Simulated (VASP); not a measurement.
# MnSe (F-43m) in VASP: single point with PBEsol

Aim: the single point of MnSe with PBEsol.

Everything below comes from runs of VASP 6.6.1. Logs are shortened: lines on timing, memory, paths and dates and some standing lists are left out, and cuts for length are marked.

## (1) The cell of the first run

It takes space group F-43m (No. 216, cubic). Conventional cell: a = 5.529 Å, b = 5.529 Å, c = 5.529 Å, α = 90.00°, β = 90.00°, γ = 90.00°. Within 3.2 Å of Mn (site symmetry -43m) lie 4 Se at 2.39 Å. Se (site symmetry -43m) has 4 Mn at 2.39 Å within 3.2 Å.

## (2) Single point, PBEsol, collinear spin, ferromagnetic start (strain -0.050 along x and y, -0.050 along z)

INCAR reads:

```
SYSTEM = MnSe
ALGO = Normal ; EDIFF = 1E-6
ENCUT = 520 ; GGA = PS
ISIF = 2 ; ISMEAR = 0
ISPIN = 2 ; LASPH = .True.
LCHARG = .False. ; LMAXMIX = 4
LORBIT = 11 ; LREAL = .False.
LWAVE = .False. ; MAGMOM = 4.58 0
NBANDS = 20 ; NELM = 150
PREC = Accurate ; SIGMA = 0.15
```

KPOINTS reads:

```
k-points
0
Gamma
  14 14 14
  0 0 0
```

POSCAR reads:

```
MnSe
1.0
    0.0000000000      2.7645000000      2.7645000000
    2.7645000000      0.0000000000      2.7645000000
    2.7645000000      2.7645000000      0.0000000000
Mn Se
1 1
Direct
    0.0000000000      0.0000000000      0.0000000000
    0.7500000000      0.7500000000      0.7500000000
```

Potentials or basis: VASP PAW PBE potentials, release 64 (Mn_pv, Se).

On the command line:

```
cat potpaw_PBE.64/Mn_pv/POTCAR potpaw_PBE.64/Se/POTCAR > POTCAR
mpirun -np 1 vasp_std > vasp.out
```

OUTCAR:

```text
SYSTEM = MnSe
   EDIFF = 1E-6
   ENCUT = 520
   GGA = PS
   ISIF = 2
   ISMEAR = 0
   ISPIN = 2
   LASPH = .True.
   LORBIT = 11
   LREAL = .False.
   NELM = 150
   PREC = Accurate

 ion  position               nearest neighbor table
   1  0.000  0.000  0.000-   2 2.39   2 2.39   2 2.39   2 2.39
   2  0.750  0.750  0.750-   1 2.39   1 2.39   1 2.39   1 2.39

  LATTYP: Found a face centered cubic cell.
 ALAT       =     5.5290000000

  Lattice vectors:

 A1 = (   0.0000000000,   2.7645000000,   2.7645000000)
 A2 = (   2.7645000000,   0.0000000000,   2.7645000000)
 A3 = (   2.7645000000,   2.7645000000,   0.0000000000)

Analysis of symmetry for initial positions (statically):
=====================================================================
 Subroutine PRICEL returns:
 Original cell was already a primitive cell.

 Routine SETGRP: Setting up the symmetry group for a
 face centered cubic supercell.

 Subroutine GETGRP returns: Found 24 space group operations
 (whereof 24 operations were pure point group operations)
 out of a pool of 48 trial point group operations.

The static configuration has the point symmetry T_d .

Analysis of symmetry for dynamics (positions and initial velocities):
=====================================================================
 Subroutine PRICEL returns:
 Original cell was already a primitive cell.

 Routine SETGRP: Setting up the symmetry group for a
 face centered cubic supercell.

 Subroutine GETGRP returns: Found 24 space group operations
 (whereof 24 operations were pure point group operations)
 out of a pool of 48 trial point group operations.

The dynamic configuration has the point symmetry T_d .

Analysis of structural, dynamic, and magnetic symmetry:
=====================================================================
 Subroutine PRICEL returns:
 Original cell was already a primitive cell.

 Routine SETGRP: Setting up the symmetry group for a
 face centered cubic supercell.

 Subroutine GETGRP returns: Found 24 space group operations
 (whereof 24 operations were pure point group operations)
 out of a pool of 48 trial point group operations.

The overall configuration has the point symmetry T_d .

 Subroutine INISYM returns: Found 24 space group operations
 (whereof 24 operations are pure point group operations),
 and found     1 'primitive' translations

[... 116 lines left out ...]
  Fermi-wavevector in a.u.,A,eV,Ry     =   1.254198  2.370091 21.402136  1.573013
  Thomas-Fermi vector in A             =   2.388014
   LORBIT       =     11    0 simple, 1 ext, 2 COOP (PROOUT), +10 PAW based schemes
   GGA     = PS    functional components
   LHFCALC =     F    Hartree Fock is set to
   AEXX    =    0.0000 exact exchange contribution
   IVDW    =     0    specifies the selected vdW correction
   LEPSILON=     F    determine dielectric tensor
   LRPA    =     F    only Hartree local field effects (RPA)
 spin polarized calculation
 Gauss-broadening in eV      SIGMA  =   0.15
  energy-cutoff  :      520.00
  volume of cell :       42.26
 maximum number of plane-waves:      1158
 NGX is ok and might be reduce to    30
   NGX = 15   NGY = 15   NGZ = 15

 number of electron      18.9999997 magnetization       4.2917997

 Free energy of the ion-electron system (eV)
  ---------------------------------------------------
  ext. energy  EPLUGINS =         0.00000000
  ---------------------------------------------------
  free energy    TOTEN  =       -13.75442073 eV

  energy without entropy =      -13.73838460  energy(sigma->0) =      -13.74640267

 E-fermi :   4.7542     XC(G=0): -10.0692

 val. band max:        4.7443681009   @ k =  -0.4286   0.2857   0.0714
 cond. band min:       4.7762349785   @ k =  -0.3571   0.2857   0.0714
 fundamental gap:      0.0318668776
 Fermi energy:         4.7541911332

 spin component 1

 k-point     1 :       0.0000    0.0000    0.0000
  band No.  band energies     occupation
      1     -45.3798      1.00000
      2     -45.3798      1.00000
      3     -45.3798      1.00000
      4      -9.8229      1.00000
      5      -0.0197      1.00000
      6      -0.0197      1.00000
[... 541 lines left out ...]
     19      17.1219      0.00000
     20      20.2192      0.00000

 [... further k-points ...]

 spin component 2

 k-point     1 :       0.0000    0.0000    0.0000
  band No.  band energies     occupation
      1     -41.3614      1.00000
      2     -41.3614      1.00000
      3     -41.3614      1.00000
      4      -9.5882      1.00000
      5       1.4352      1.00000
      6       1.4352      1.00000
[... 541 lines left out ...]
     19      17.8880      0.00000
     20      20.8784      0.00000

 [... further k-points ...]

------------------------ aborting loop because EDIFF is reached ----------------------------------------

  FORCE on cell =-STRESS in cart. coord.  units (eV):
  Direction    XX          YY          ZZ          XY          YZ          ZX
  --------------------------------------------------------------------------------------
  -------------------------------------------------------------------------------------
  Total        1.7089067      1.7089067      1.7089067      0.0000000     -0.0000000      0.0000000
  in kB       64.7961424     64.7961424     64.7961424      0.0000000     -0.0000000      0.0000000
  external PRESSURE =      64.7961424 kB  Pullay stress =       0.0000000 kB

 VOLUME and BASIS-vectors are now :
 -----------------------------------------------------------------------------
  energy-cutoff  :      520.00
  volume of cell :       42.26
      direct lattice vectors                 reciprocal lattice vectors
     0.000000000  2.764500000  2.764500000    -0.180864532  0.180864532  0.180864532
     2.764500000  0.000000000  2.764500000     0.180864532 -0.180864532  0.180864532
     2.764500000  2.764500000  0.000000000     0.180864532  0.180864532 -0.180864532

 POSITION                                       TOTAL-FORCE (eV/Angst)
 -----------------------------------------------------------------------------------
      0.00000      0.00000      0.00000        -0.000000      0.000000      0.000000
      4.14675      4.14675      4.14675         0.000000     -0.000000     -0.000000
 -----------------------------------------------------------------------------------
    total drift:                                0.000000      0.000000      0.000000

  FREE ENERGIE OF THE ION-ELECTRON SYSTEM (eV)
  ---------------------------------------------------
  free  energy   TOTEN  =       -13.7544207329 eV

  energy  without entropy=      -13.7383845977  energy(sigma->0) =      -13.74640267

 total charge

# of ion       s       p       d       tot
------------------------------------------
    1        0.300   6.263   5.007  11.570
    2        1.439   2.472   0.058   3.969
--------------------------------------------------
tot          1.739   8.735   5.065  15.539

 magnetization (x)

# of ion       s       p       d       tot
------------------------------------------
    1        0.051   0.070   3.753   3.875
    2        0.007   0.003   0.028   0.038
--------------------------------------------------
tot          0.059   0.073   3.782   3.913
```

OSZICAR:

```text
N       E                     dE             d eps       ncg     rms          rms(c)
DAV:   1     0.150807795150E+03    0.15081E+03   -0.10095E+04  8400   0.940E+02
DAV:   2    -0.718903536821E+01   -0.15800E+03   -0.14964E+03  8632   0.274E+02
DAV:   3    -0.146852334382E+02   -0.74962E+01   -0.74177E+01  9660   0.655E+01
DAV:   4    -0.147658790073E+02   -0.80646E-01   -0.80614E-01  9340   0.693E+00
DAV:   5    -0.147669666619E+02   -0.10877E-02   -0.10876E-02  9412   0.824E-01    0.113E+01
DAV:   6    -0.139024698097E+02    0.86450E+00   -0.53118E+00  9160   0.292E+01    0.877E+00
DAV:   7    -0.137641121904E+02    0.13836E+00   -0.96456E-01  9176   0.142E+01    0.489E+00
DAV:   8    -0.137587625400E+02    0.53497E-02   -0.26583E-02  9500   0.137E+00    0.269E+00
DAV:   9    -0.137524824393E+02    0.62801E-02   -0.14184E-02  9704   0.125E+00    0.524E-01
DAV:  10    -0.137542487598E+02   -0.17663E-02   -0.53641E-03  9088   0.652E-01    0.223E-01
DAV:  11    -0.137543552868E+02   -0.10653E-03   -0.83372E-04  9212   0.277E-01    0.845E-02
DAV:  12    -0.137544134950E+02   -0.58208E-04   -0.23215E-04  9200   0.119E-01    0.354E-02
DAV:  13    -0.137544182661E+02   -0.47711E-05   -0.96679E-06  9300   0.250E-02    0.237E-02
DAV:  14    -0.137544205880E+02   -0.23219E-05   -0.38866E-06  8932   0.208E-02    0.514E-03
DAV:  15    -0.137544207329E+02   -0.14491E-06   -0.58020E-07  5204   0.715E-03
   1 F= -.13754421E+02 E0= -.13746403E+02  d E =-.160361E-01  mag=     4.2916
```

Run time: 5 min. Hardware: 1 thread of Intel Xeon 8259CL, shared host; peak memory 0.29 GiB.

What came out:

* Free energy: -13.7544 eV
* Pressure: 6.5 GPa
* Net moment: 4.29 μB per cell
* Site moments: Mn +3.88; Se +0.04 μB
* Valence electrons inside the program's atomic spheres: Mn 11.57; Se 3.97

Levels at points of the mesh, in eV from the Fermi level:
Spin up:
```
           k point  band 9  band 10  band 11  band 12  band 13  band 14  band 15  band 16
(0.00, 0.00, 0.00)   -2.92     1.23     1.23     1.23     1.50     6.03     6.03     6.03
(0.50, 0.00, 0.00)   -2.79    -2.51    -0.11    -0.11     3.26     6.57     6.57     7.82
(0.50, 0.50, 0.00)   -2.69    -2.41    -1.80    -1.80     2.96     4.47    10.86    12.00
```
Spin down:
```
           k point  band 3  band 4  band 5  band 6  band 7  band 8  band 9  band 10  band 11  band 12
(0.00, 0.00, 0.00)  -46.12  -14.34   -3.32   -3.32   -3.32    0.71    0.71     2.16     3.51     3.51
(0.50, 0.00, 0.00)  -46.12  -13.55   -5.57   -3.20   -3.20    0.67    0.82     0.82     2.18     2.18
(0.50, 0.50, 0.00)  -46.12  -13.29   -5.45   -3.31   -3.31   -0.43    0.75     1.13     1.15     1.15
```

Caveat: the cell differs from its parent crystal (strain -0.050 along x and y, -0.050 along z); the cell stands under pressure; the PAW data sets were made with another functional, which shifts forces and pressure a little; a cell with one magnetic atom can't hold antiferromagnetic order, which such compounds often take; semilocal functionals often make such compounds metallic where correlation or magnetic order opens a gap, which also shifts bond lengths.
